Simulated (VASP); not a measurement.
# CaMg (Pmma) in VASP: single point with PBEsol

Aim: the single point of CaMg with PBEsol.

All numbers are computed with VASP 6.6.1; they aren't measurements. Logs are shortened: lines on timing, memory, paths and dates and some standing lists are left out, and cuts for length are marked.

### 1 The structure

It takes space group Pmma (No. 51, orthorhombic). The conventional cell has a = 5.663 Å, b = 3.890 Å, c = 5.684 Å, α = 90.00°, β = 90.00°, γ = 90.00°. Ca (site symmetry mm2) has 8 Mg at 3.43 to 3.46 Å and 2 Ca at 3.89 Å as nearest neighbours. Mg (site symmetry mm2) has 8 Ca at 3.43 to 3.46 Å and 2 Mg at 3.89 Å as nearest neighbours.

The cell comes from a database or a generator and needn't be the stable form of this composition.

### 2 Single point, PBEsol

Contents of INCAR:

```
SYSTEM = CaMg
ALGO = Normal
EDIFF = 1E-7
ENCUT = 520
GGA = PS
ISIF = 2
ISMEAR = 0
LASPH = .TRUE.
LCHARG = .FALSE.
LREAL = .FALSE.
LWAVE = .FALSE.
NBANDS = 20
NELM = 80
PREC = Accurate
SIGMA = 0.1
```

Contents of KPOINTS:

```
k-points
0
G
  4 6 4
  0 0 0
```

Contents of POSCAR:

```
CaMg
1.0
    5.6625777400      0.0000000000      0.0000000000
    0.0000000000      3.8897127400      0.0000000000
    0.0000000000      0.0000000000      5.6842025300
Ca Mg
2 2
Direct
    0.7500000000      0.5000000000      0.7454303100
    0.2500000000      0.5000000000      0.2545696900
    0.7500000000      0.0000000000      0.2422884500
    0.2500000000      0.0000000000      0.7577115500
```

Potentials or basis: VASP PAW PBE potentials, release 64 (Ca_sv, Mg).

Launch:

```
$ cat potpaw_PBE.64/Ca_sv/POTCAR potpaw_PBE.64/Mg/POTCAR > POTCAR
$ mpirun -np 1 vasp_std > vasp.out
```

OUTCAR:

```text
SYSTEM = CaMg
   EDIFF = 1E-7
   ENCUT = 520
   GGA = PS
   ISIF = 2
   ISMEAR = 0
   LASPH = .TRUE.
   LREAL = .FALSE.
   NELM = 80
   PREC = Accurate

 ion  position               nearest neighbor table
   1  0.750  0.500  0.745-
   2  0.250  0.500  0.255-
   3  0.750  0.000  0.242-
   4  0.250  0.000  0.758-

  LATTYP: Found a simple orthorhombic cell.
 ALAT       =     3.8897127400
 B/A-ratio  =     1.4557830150
 C/A-ratio  =     1.4613424975

  Lattice vectors:

 A1 = (   0.0000000000,  -3.8897127400,   0.0000000000)
 A2 = (   5.6625777400,   0.0000000000,   0.0000000000)
 A3 = (   0.0000000000,   0.0000000000,   5.6842025300)

Analysis of symmetry for initial positions (statically):
=====================================================================
 Subroutine PRICEL returns:
 Original cell was already a primitive cell.

 Routine SETGRP: Setting up the symmetry group for a
 simple orthorhombic supercell.

 Subroutine GETGRP returns: Found  8 space group operations
 (whereof  4 operations were pure point group operations)
 out of a pool of  8 trial point group operations.

The static configuration has the point symmetry C_2h.
 The point group associated with its full space group is D_2h.

Analysis of symmetry for dynamics (positions and initial velocities):
=====================================================================
 Subroutine PRICEL returns:
 Original cell was already a primitive cell.

 Routine SETGRP: Setting up the symmetry group for a
 simple orthorhombic supercell.

 Subroutine GETGRP returns: Found  8 space group operations
 (whereof  4 operations were pure point group operations)
 out of a pool of  8 trial point group operations.

The dynamic configuration has the point symmetry C_2h.
 The point group associated with its full space group is D_2h.

 Subroutine INISYM returns: Found  8 space group operations
 (whereof  4 operations are pure point group operations),
 and found     1 'primitive' translations

----------------------------------------------------------------------------------------

                                     Primitive cell

  volume of cell :     125.1991
[... 82 lines left out ...]
   NGXF,Y,Z  is equivalent  to a cutoff of  24.66, 25.64, 24.57 a.u.
 SYSTEM =  CaMg
   PREC   = accura    normal or accurate (medium, high low for compatibility)
   ISTART =      0    job   : 0-new  1-cont  2-samecut
   ICHARG =      2    charge: 1-file 2-atom 10-const
   ISPIN  =      1    spin polarized calculation?
   LNONCOLLINEAR =      F non collinear calculations
   LSORBIT =      F    spin-orbit coupling
   LASPH  =      T    aspherical Exc in radial PAW
   ENCUT  =  520.0 eV  38.22 Ry    6.18 a.u.  10.53  7.23 10.57*2*pi/ulx,y,z
   NELM   =     80;   NELMIN=  2; NELMDL= -5     # of ELM steps
   EDIFF  = 0.1E-06   stopping-criterion for ELM
   LREAL  =      F    real-space projection
   EDIFFG = 0.1E-05   stopping-criterion for IOM
   NSW    =      0    number of steps for IOM
   IBRION =     -1    ionic relax: 0-MD 1-quasi-New 2-CG
   NFREE  =      0    steps in history (QN), initial steepest desc. (CG)
   ISIF   =      2    stress and relaxation
   ISYM   =      2    0-nonsym 1-usesym 2-fastsym
   POTIM  = 0.5000    time-step for ionic-motion
   TEBEG  =    0.0;   TEEND  =   0.0 temperature during run
   PSTRESS=    0.0 pullay stress
   NELECT =      24.0000    total number of electrons
   NUPDOWN=      -1.0000    fix difference up-down
   EMIN   =  10.00;   EMAX   =-10.00  energy-range for DOS
   EFERMI =   0.00;   METHOD = LEGACY
   ISMEAR =     0;   SIGMA  =   0.10  broadening in eV -4-tet -1-fermi 0-gaus
   EFERMI_NEDOS =   21; number of points for ismear=-14 and -15
   IALGO  =     38    algorithm
   IMIX   =      4    mixing-type and parameters
     AMIX     =   0.40;   BMIX     =  1.00
     AMIX_MAG =   1.60;   BMIX_MAG =  1.00
  volume/ion in A,a.u.               =      31.30       211.22
  Fermi-wavevector in a.u.,A,eV,Ry     =   0.943941  1.783790 12.123125  0.891025
  Thomas-Fermi vector in A             =   2.071697
   LORBIT       =      0    0 simple, 1 ext, 2 COOP (PROOUT), +10 PAW based schemes
   GGA     = PS    functional components
   LHFCALC =     F    Hartree Fock is set to
   AEXX    =    0.0000 exact exchange contribution
   IVDW    =     0    specifies the selected vdW correction
   LEPSILON=     F    determine dielectric tensor
   LRPA    =     F    only Hartree local field effects (RPA)
 non-spin polarized calculation
 Gauss-broadening in eV      SIGMA  =   0.10
  energy-cutoff  :      520.00
  volume of cell :      125.20
 maximum number of plane-waves:      3392
   NGX = 21   NGY = 15   NGZ = 21

 number of electron      24.0000001 magnetization

 Free energy of the ion-electron system (eV)
  ---------------------------------------------------
  ext. energy  EPLUGINS =         0.00000000
  ---------------------------------------------------
  free energy    TOTEN  =        -8.03477717 eV

  energy without entropy =       -8.01737784  energy(sigma->0) =       -8.02607751

 E-fermi :   2.0919     XC(G=0):  -8.2219

 val. band max:        2.0635024567   @ k =   0.0000   0.3333   0.5000
 cond. band min:       2.1044879735   @ k =   0.2500   0.3333   0.0000
 fundamental gap:      0.0409855168
 Fermi energy:         2.0918527385

 k-point     1 :       0.0000    0.0000    0.0000
  band No.  band energies     occupation
      1     -39.2355      2.00000
      2     -39.2285      2.00000
      3     -20.3490      2.00000
      4     -20.3486      2.00000
      5     -20.2936      2.00000
      6     -20.2929      2.00000
[... 541 lines left out ...]
     19       4.8981      0.00000
     20       4.8981      0.00000

 [... further k-points ...]
[... 5 lines left out ...]
  --------------------------------------------------------------------------------------
  -------------------------------------------------------------------------------------
  Total       -0.6116005     -0.6507398     -0.7778298      0.0000000      0.0000000     -0.0000000
  in kB       -7.8266728     -8.3275395     -9.9539146      0.0000000      0.0000000     -0.0000000
  external PRESSURE =      -8.7027090 kB  Pullay stress =       0.0000000 kB

 VOLUME and BASIS-vectors are now :
 -----------------------------------------------------------------------------
  energy-cutoff  :      520.00
  volume of cell :      125.20
      direct lattice vectors                 reciprocal lattice vectors
     5.662577740  0.000000000  0.000000000     0.176598017  0.000000000  0.000000000
     0.000000000  3.889712740  0.000000000     0.000000000  0.257088394  0.000000000
     0.000000000  0.000000000  5.684202530     0.000000000  0.000000000  0.175926173

 POSITION                                       TOTAL-FORCE (eV/Angst)
 -----------------------------------------------------------------------------------
      4.24693      1.94486      4.23718         0.000000      0.000000     -0.004267
      1.41564      1.94486      1.44703        -0.000000     -0.000000      0.004267
      4.24693      0.00000      1.37722         0.000000      0.000000      0.014615
      1.41564      0.00000      4.30699         0.000000      0.000000     -0.014615
 -----------------------------------------------------------------------------------
    total drift:                                0.000000      0.000000      0.000000

  FREE ENERGIE OF THE ION-ELECTRON SYSTEM (eV)
  ---------------------------------------------------
  free  energy   TOTEN  =        -8.0347771706 eV

  energy  without entropy=       -8.0173778447  energy(sigma->0) =       -8.02607751
```

stdout:

```text
POSCAR found type information on POSCAR CaMg
 POSCAR found :  2 types and       4 ions
 scaLAPACK will be used
 -----------------------------------------------------------------------------
|                                                                             |
|                                                                             |
|     You enforced a specific xc type in the INCAR file but a different       |
|     I HOPE YOU KNOW WHAT YOU ARE DOING!                                     |
|                                                                             |
 -----------------------------------------------------------------------------

 LDA part: xc-table for (Slater+PW92), standard interpolation
 POSCAR, INCAR and KPOINTS ok, starting setup
 FFT: planning ... GRIDC
 FFT: planning ... GRID_SOFT
 FFT: planning ... GRID
 WAVECAR not read
 entering main loop
```

Run time: 88 s. Hardware: 1 thread of Intel Xeon Platinum 8488C (Sapphire Rapids), shared host; peak memory 0.26 GiB.

Results:

| Quantity | Value |
| --- | --- |
| Free energy | -8.0348 eV |
| Pressure | -0.9 GPa |
| Largest force | 0.015 eV/Å |
| Band gap on the k mesh | none (metal or under the smearing width) |

Forces in eV/Å, atoms in the order of the input:
```
Ca   0.000  0.000 -0.004
Ca   0.000  0.000  0.004
Mg   0.000  0.000  0.015
Mg   0.000  0.000 -0.015
```

Stress tensor (GPa, compression positive):
```
-0.78  0.00  0.00
 0.00 -0.83  0.00
 0.00  0.00 -1.00
```

Levels at points of the mesh, in eV from the Fermi level:
```
           k point  band 9  band 10  band 11  band 12  band 13  band 14  band 15  band 16
(0.00, 0.00, 0.00)   -5.12    -1.93    -0.40    -0.37     0.23     0.99     1.05     2.99
(0.50, 0.00, 0.00)   -3.90    -3.90     0.14     0.14     0.14     0.14     2.12     2.12
(0.00, 0.50, 0.00)   -2.80    -2.36    -0.29    -0.28    -0.27     1.41     1.82     2.20
(0.50, 0.50, 0.00)   -2.03    -2.03    -1.16    -1.16     0.62     0.62     2.04     2.04
(0.00, 0.00, 0.50)   -3.94    -3.88     0.11     0.15     0.16     0.21     2.07     2.13
(0.50, 0.00, 0.50)   -2.98    -2.98    -2.46    -2.46     1.75     1.75     2.20     2.20
(0.00, 0.50, 0.50)   -2.08    -1.98    -1.19    -1.15     0.63     0.63     2.04     2.08
(0.50, 0.50, 0.50)   -1.80    -1.80    -0.30    -0.30    -0.24    -0.24     0.35     0.35
```

Caveat: the PAW data sets were made with another functional, which shifts forces and pressure a little.
